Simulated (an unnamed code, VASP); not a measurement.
# Ga2O3: VASP beside the unnamed code, part 2 of 2

Aim: how closely do two programs agree when they are given the same cell, functional and k mesh? The cell is taken from a series of runs on this material, whose earlier steps may have relaxed, scaled, displaced or heated it; both programs get it as it stands.

VASP 6.6.1 and the unnamed code.

So far. Step 3 (VASP: single point, PBE, pair 1): The run ends at a pressure of 16.14 GPa, with forces up to 0.027 eV/Å.

## (5) VASP: single point, PBE, pair 2

Level of this step: PBE; plane waves and PAW (Ga_d, O) (VASP).

A single point takes one fixed geometry, so differences don't come from the geometry; what else differs is listed under the comparison. The cell compared in this pair holds 104.42 Å³, against 100.25 Å³ for the pair before.

INCAR reads:

```
SYSTEM = Ga2O3
PREC = Accurate
ENCUT = 600
EDIFF = 1E-06
NELM = 120
ISMEAR = -1
SIGMA = 0.02
LREAL = .FALSE.
ALGO = Normal
GGA = PE
NBANDS = 54
LORBIT = 11
LWAVE = .FALSE.
LCHARG = .FALSE.
ISIF = 2
LASPH = .TRUE.
GGA_COMPAT = .FALSE.
EFERMI = MIDGAP
KPAR = 2
```

POSCAR reads:

```
Ga2O3
1.0
    6.1070000000     -1.5185500000      0.0000000000
    6.1070000000      1.5185500000      0.0000000000
   -1.3859888959      0.0000000000      5.6300087380
Ga O
4 6
Direct
    0.0914593687      0.0914593687      0.7957154615
    0.9085406313      0.9085406313      0.2042845385
    0.6592105673      0.6592105673      0.3132768836
    0.3407894327      0.3407894327      0.6867231164
    0.1689754798      0.1689754798      0.1089298327
    0.8310245202      0.8310245202      0.8910701673
    0.1722091171      0.1722091171      0.5602164702
    0.8277908829      0.8277908829      0.4397835298
    0.4964109738      0.4964109738      0.2536325964
    0.5035890262      0.5035890262      0.7463674036
```

KPOINTS reads:

```
Automatic mesh
0
Gamma
8 8 4
0 0 0
```

The projector-augmented-wave data sets are Ga_d and O (PBE family, release 64).

On the command line:

```sh
mpirun -np 2 vasp_std
```

Numbers of over 12 decimals in the logs are rounded to 6 here.

What it wrote:

```text
[... set-up lines as in an earlier step ...]
 entering main loop
       N       E                     dE             d eps       ncg     rms          rms(c)
DAV:   1     0.129576086304E+04    0.12958E+04   -0.43741E+04  9896   0.328E+03
DAV:   2     0.224834943445E+03   -0.10709E+04   -0.10105E+04  8568   0.882E+02
DAV:   3    -0.451548606956E+02   -0.26999E+03   -0.26175E+03  9846   0.280E+02
DAV:   4    -0.678786767235E+02   -0.22724E+02   -0.22473E+02 10264   0.865E+01
[...]
DAV:  14    -0.595381691149E+02   -0.18229E-05   -0.31609E-05  9256   0.638E-02    0.959E-03
DAV:  15    -0.595381680123E+02    0.11026E-05   -0.66324E-06 10516   0.274E-02    0.322E-03
DAV:  16    -0.595381680929E+02   -0.80643E-07   -0.25817E-06  6478   0.175E-02
   1 F= -.59538168E+02 E0= -.59538168E+02  d E =0.000000E+00
```

Parts of OUTCAR (step 5):

```text
  Total        5.4476341      5.9429210      5.7763088      0.0000000      0.0000000      0.1207880
  in kB       83.5838622     91.1831219     88.6267658      0.0000000      0.0000000      1.8532681
  external PRESSURE =      87.7979166 kB  Pullay stress =       0.0000000 kB

 POSITION                                       TOTAL-FORCE (eV/Angst)
 -----------------------------------------------------------------------------------
      0.01423      0.00000      4.47989         0.005934      0.000000      0.003789
     10.81378      0.00000      1.15012        -0.005934      0.000000     -0.003789
      7.61740      0.00000      1.76375        -0.011804      0.000000     -0.006227
      3.21061      0.00000      3.86626         0.011804      0.000000      0.006227
      1.91289      0.00000      0.61328         0.020688      0.000000     -0.014288
      8.91512      0.00000      5.01673        -0.020688      0.000000      0.014288
      1.32691      0.00000      3.15402        -0.014900      0.000000      0.001784
      9.50110      0.00000      2.47599         0.014900      0.000000     -0.001784
      5.71163      0.00000      1.42795         0.007636      0.000000      0.004886
      5.11638      0.00000      4.20206        -0.007636      0.000000     -0.004886
 -----------------------------------------------------------------------------------
    total drift:                                0.000000     -0.000000     -0.000000

  FREE ENERGIE OF THE ION-ELECTRON SYSTEM (eV)
  ---------------------------------------------------
  free  energy   TOTEN  =       -59.5381680929 eV

  energy  without entropy=      -59.5381680929  energy(sigma->0) =      -59.53816809

[... 1 part as in an earlier step ...]

[... 2 further parts left out ...]
[key lines of the parts left out:]
E-fermi :   5.0948
```

The run ends at a pressure of 8.78 GPa, with forces up to 0.025 eV/Å.

## (6) the unnamed code: single point, PBE, pair 2

The same cell, functional, mesh and smearing now go to the unnamed code, which takes its cutoff from its data sets.

The cell is taken from a series of runs on this material, whose earlier steps may have relaxed, scaled, displaced or heated it; both programs get it as it stands.

input.yaml reads:

```yaml
crystal:
  lattice:
    - [6.107, -1.51855, 0.0]
    - [6.107, 1.51855, 0.0]
    - [-1.3859888959, 0.0, 5.630008738]
  atoms:
    - { symbol: Ga, position: [0.0914593687, 0.0914593687, 0.7957154615] }
    - { symbol: Ga, position: [0.9085406313, 0.9085406313, 0.2042845385] }
    - { symbol: Ga, position: [0.6592105673, 0.6592105673, 0.3132768836] }
    - { symbol: Ga, position: [0.3407894327, 0.3407894327, 0.6867231164] }
    - { symbol: O, position: [0.1689754798, 0.1689754798, 0.1089298327] }
    - { symbol: O, position: [0.8310245202, 0.8310245202, 0.8910701673] }
    - { symbol: O, position: [0.1722091171, 0.1722091171, 0.5602164702] }
    - { symbol: O, position: [0.8277908829, 0.8277908829, 0.4397835298] }
    - { symbol: O, position: [0.4964109738, 0.4964109738, 0.2536325964] }
    - { symbol: O, position: [0.5035890262, 0.5035890262, 0.7463674036] }
kpoints:
  mp_grid: { grid: [8, 8, 4] }
  band_path:
    path:
      - [0.0, 0.0, 0.0]
      - [-0.2663944, 0.2663944, 0.0]
      - [-0.7336056, -0.2663944, 0.0]
      - [-0.5, -0.5, 0.0]
      - [-0.5, -0.5, 0.5]
      - [-0.74186107, -0.25813893, 0.5]
      - [-0.25813893, 0.25813893, 0.5]
      - [0.0, 0.0, 0.5]
      - [-0.548372214, -0.451627786, 0.5]
    npoints: 1
hamiltonian:
  xc: pbe
  pseudopotentials: { kind: paw, paw: { folder: soft_1 } }
scf:
  occupations: { method: fermi_dirac, width: 0.02 }
  n_extra_bands: 7
output:
  eigenvalues: true
  forces: true
  stress: true
  write_density: true
  write_potential: true
  elf: true
  volumetric_format: npy
```

On the command line:

```sh
dft run input.yaml --threads 2 --pin off --max-ram 73728MiB --backend cuda --events-out ev --progress --plain --runs-dir out --devices 1 --max-vram 13GiB
```

What it wrote:

```text
[...]
k-point 0: bands = [... 40 lower, 7.5247, 7.7023, 7.9142, 8.1744, 10.5896, 13.8807, 14.9428, 14.9532, ... 3 higher]
  k-point 1: bands = [... 40 lower, 7.5388, 7.6544, 7.6929, 7.9307, 11.5254, 14.0422, 14.7317, 15.1401, ... 3 higher]
  k-point 2: bands = [... 40 lower, 7.4752, 7.5531, 7.7232, 7.8919, 12.9731, 13.0725, 14.9679, 15.3734, ... 3 higher]
  k-point 77: bands = [... 40 lower, 7.5235, 7.6274, 7.6439, 8.1812, 13.3803, 13.4910, 14.4693, 14.7068, ... 3 higher]
[key lines of the parts left out:]
SCF converged after 10 iterations
Free energy (F): -18540.037285 eV
Fermi energy:    9.415251 eV
P = ⅓ Tr σ = 8.3830 GPa (83.830 kbar)
```

Run time: 26 s. Hardware: 1 × NVIDIA H100 80GB HBM3 (shared by up to 6 runs) with 2 threads of AMD EPYC 7R13 (Zen 3), shared host; peak memory 1.1 GiB.

## (7) Comparison

Both answers:

| quantity | unnamed code | VASP | difference |
| --- | --- | --- | --- |
| pressure (GPa) | 8.38 | 8.78 | -0.40 |
| gap on the k mesh (eV) | 2.391 | 2.371 | +0.020 |

The largest component of a force difference here is 21 meV/Å. A gap on the mesh is an upper bound, since the band edges may lie between its points.

## (8) the unnamed code: single point, PBE, pair 3

With cell and atoms fixed, the geometry can't cause a difference; cores, projectors, grids and the points listed under the comparison can. The cell compared in this pair holds 106.51 Å³, against 104.42 Å³ for the pair before.

The cell is taken from a series of runs on this material, whose earlier steps may have relaxed, scaled, displaced or heated it; both programs get it as it stands.

input.yaml, the sections that differ from step 6:

```yaml
crystal:
  lattice:
    - [6.107, -1.51855, 0.0]
    - [6.107, 1.51855, 0.0]
    - [-1.3859888959, 0.0, 5.7426089128]
  atoms:
    - { symbol: Ga, position: [0.0933687441, 0.0933687441, 0.799539076] }
    - { symbol: Ga, position: [0.9066312559, 0.9066312559, 0.200460924] }
    - { symbol: Ga, position: [0.6584374779, 0.6584374779, 0.3154718645] }
    - { symbol: Ga, position: [0.3415625221, 0.3415625221, 0.6845281355] }
    - { symbol: O, position: [0.1679092175, 0.1679092175, 0.1110053659] }
    - { symbol: O, position: [0.8320907825, 0.8320907825, 0.8889946341] }
    - { symbol: O, position: [0.1723365533, 0.1723365533, 0.5614330838] }
    - { symbol: O, position: [0.8276634467, 0.8276634467, 0.4385669162] }
    - { symbol: O, position: [0.4949950521, 0.4949950521, 0.2528024364] }
    - { symbol: O, position: [0.5050049479, 0.5050049479, 0.7471975636] }
output:
  eigenvalues: true
  forces: true
  stress: true
# kpoints, hamiltonian, scf: as in step 6
```

What it wrote:

```text
[...]
GPUs: using 1 of 1 available (devices: 1).
[...]
GPU FFT provider: cuFFT
GPU libraries: cuBLAS 13.8.2, cuFFT 12.4.0, cuSOLVER 12.3.4
Crystal: 10 atoms, lattice volume = 106.511 Å³
Basis set: ecut = 420 eV, 2079 PW (Γ), FFT grids on a1−a2, a2, a3, exchange–correlation on 48×90×80 points (8 copies of the dense FFT grid, shifted against one another)
[...]
k-point 0: bands = [... 40 lower, 7.2852, 7.4448, 7.6166, 7.8380, 10.1270, 13.3989, 14.5470, 14.7300, ... 3 higher]
  k-point 1: bands = [... 40 lower, 7.3003, 7.3917, 7.4211, 7.6454, 11.0728, 13.5841, 14.3067, 14.8792, ... 3 higher]
  k-point 2: bands = [... 40 lower, 7.2509, 7.3138, 7.4583, 7.6025, 12.5629, 12.6068, 14.5313, 15.0096, ... 3 higher]
  k-point 77: bands = [... 40 lower, 7.2688, 7.3571, 7.3837, 7.8813, 12.9368, 13.0904, 14.0200, 14.2894, ... 3 higher]
[key lines of the parts left out:]
SCF converged after 10 iterations
Free energy (F): -18540.104189 eV
Fermi energy:    9.032761 eV
P = ⅓ Tr σ = 4.5660 GPa (45.660 kbar)
```

Wall time 12 s (1 × NVIDIA H100 80GB HBM3 (shared by up to 6 runs) with 2 threads of AMD EPYC 7R13 (Zen 3), shared host); peak memory 0.97 GiB.

## (9) VASP: single point, PBE, pair 3

The same cell, functional, mesh and smearing now go to VASP, with its own data sets.

INCAR is that of step 5.

POSCAR reads:

```
Ga2O3
1.0
    6.1070000000     -1.5185500000      0.0000000000
    6.1070000000      1.5185500000      0.0000000000
   -1.3859888959      0.0000000000      5.7426089128
Ga O
4 6
Direct
    0.0933687441      0.0933687441      0.7995390760
    0.9066312559      0.9066312559      0.2004609240
    0.6584374779      0.6584374779      0.3154718645
    0.3415625221      0.3415625221      0.6845281355
    0.1679092175      0.1679092175      0.1110053659
    0.8320907825      0.8320907825      0.8889946341
    0.1723365533      0.1723365533      0.5614330838
    0.8276634467      0.8276634467      0.4385669162
    0.4949950521      0.4949950521      0.2528024364
    0.5050049479      0.5050049479      0.7471975636
```

KPOINTS is that of step 5.

On the command line:

```sh
mpirun -np 2 vasp_std
```

What it wrote:

```text
[... set-up lines as in an earlier step ...]
 entering main loop
       N       E                     dE             d eps       ncg     rms          rms(c)
DAV:   1     0.129032468798E+04    0.12903E+04   -0.43836E+04  9906   0.325E+03
DAV:   2     0.228567463862E+03   -0.10618E+04   -0.10034E+04  8512   0.878E+02
DAV:   3    -0.449481538969E+02   -0.27352E+03   -0.26595E+03  9866   0.280E+02
DAV:   4    -0.678637883480E+02   -0.22916E+02   -0.22650E+02 10172   0.868E+01
[...]
DAV:  14    -0.596150539237E+02   -0.21258E-05   -0.30459E-05  9488   0.658E-02    0.994E-03
DAV:  15    -0.596150527683E+02    0.11554E-05   -0.63906E-06 10486   0.294E-02    0.332E-03
DAV:  16    -0.596150528610E+02   -0.92698E-07   -0.28098E-06  6688   0.175E-02
   1 F= -.59615053E+02 E0= -.59615053E+02  d E =0.000000E+00
```

From OUTCAR (step 9):

```text
  Total        3.6058160      4.7973387      1.4705118      0.0000000      0.0000000      0.0399916
  in kB       54.2397772     72.1630226     22.1198841      0.0000000      0.0000000      0.6015653
  external PRESSURE =      49.5075613 kB  Pullay stress =       0.0000000 kB

 POSITION                                       TOTAL-FORCE (eV/Angst)
 -----------------------------------------------------------------------------------
      0.03225      0.00000      4.59144         0.013908      0.000000     -0.004217
     10.79576      0.00000      1.15117        -0.013908      0.000000      0.004217
      7.60491      0.00000      1.81163        -0.011452      0.000000     -0.000747
      3.22310      0.00000      3.93098         0.011452      0.000000      0.000747
      1.89699      0.00000      0.63746         0.023008      0.000000     -0.010710
      8.93102      0.00000      5.10515        -0.023008      0.000000      0.010710
      1.32678      0.00000      3.22409        -0.019433      0.000000      0.004480
      9.50123      0.00000      2.51852         0.019433      0.000000     -0.004480
      5.69549      0.00000      1.45175         0.011644      0.000000      0.008003
      5.13252      0.00000      4.29086        -0.011644      0.000000     -0.008003
 -----------------------------------------------------------------------------------
    total drift:                               -0.000000     -0.000000      0.000000

  FREE ENERGIE OF THE ION-ELECTRON SYSTEM (eV)
  ---------------------------------------------------
  free  energy   TOTEN  =       -59.6150528610 eV

  energy  without entropy=      -59.6150528610  energy(sigma->0) =      -59.61505286

[... 1 part as in an earlier step ...]

[... 2 further parts left out ...]
[key lines of the parts left out:]
E-fermi :   4.7986
```

The run ends at a pressure of 4.95 GPa, with forces up to 0.025 eV/Å.

## (10) Comparison

Compared:

| quantity | unnamed code | VASP | difference |
| --- | --- | --- | --- |
| pressure (GPa) | 4.57 | 4.95 | -0.38 |
| gap on the k mesh (eV) | 2.223 | 2.203 | +0.020 |

The largest component of a force difference here is 22 meV/Å. A gap on the mesh is an upper bound, since the band edges may lie between its points.

## (11) Results

| Quantity | Value |
| --- | --- |
| difference in gap on the k mesh (single point, PBE, pair 1) | 0.016 eV |
| r.m.s. force difference (single point, PBE, pair 1) | 11 meV/Å |
| difference in gap on the k mesh (single point, PBE, pair 2) | 0.020 eV |
| r.m.s. force difference (single point, PBE, pair 2) | 8.8 meV/Å |
| difference in gap on the k mesh (single point, PBE, pair 3) | 0.020 eV |
| r.m.s. force difference (single point, PBE, pair 3) | 8.7 meV/Å |

What this shows: The r.m.s. force difference is 11 meV/Å (single point, PBE, pair 1), within the 12 meV/Å picked in this series as the mark of a large difference. 4 further pairs of this series are not shown here. Such differences can come from data sets, numerical settings and the points named under the comparisons, not from the functional's error against experiment.

[Lines on the potential files, build, host, timing and source positions are cut from VASP's logs without a mark.]

[Logs are printed without paths, hosts, clocks, repeated set-up lines and the standing remarks that a program may print on its own settings, such as how far it seeks lower states.]

[Hosts, paths, dates, database ids (printed as entryN), source tags and the programs' standing remarks are cut or masked in the printed files.]

[VASP runs that did not converge can be left out without a line of their own.]
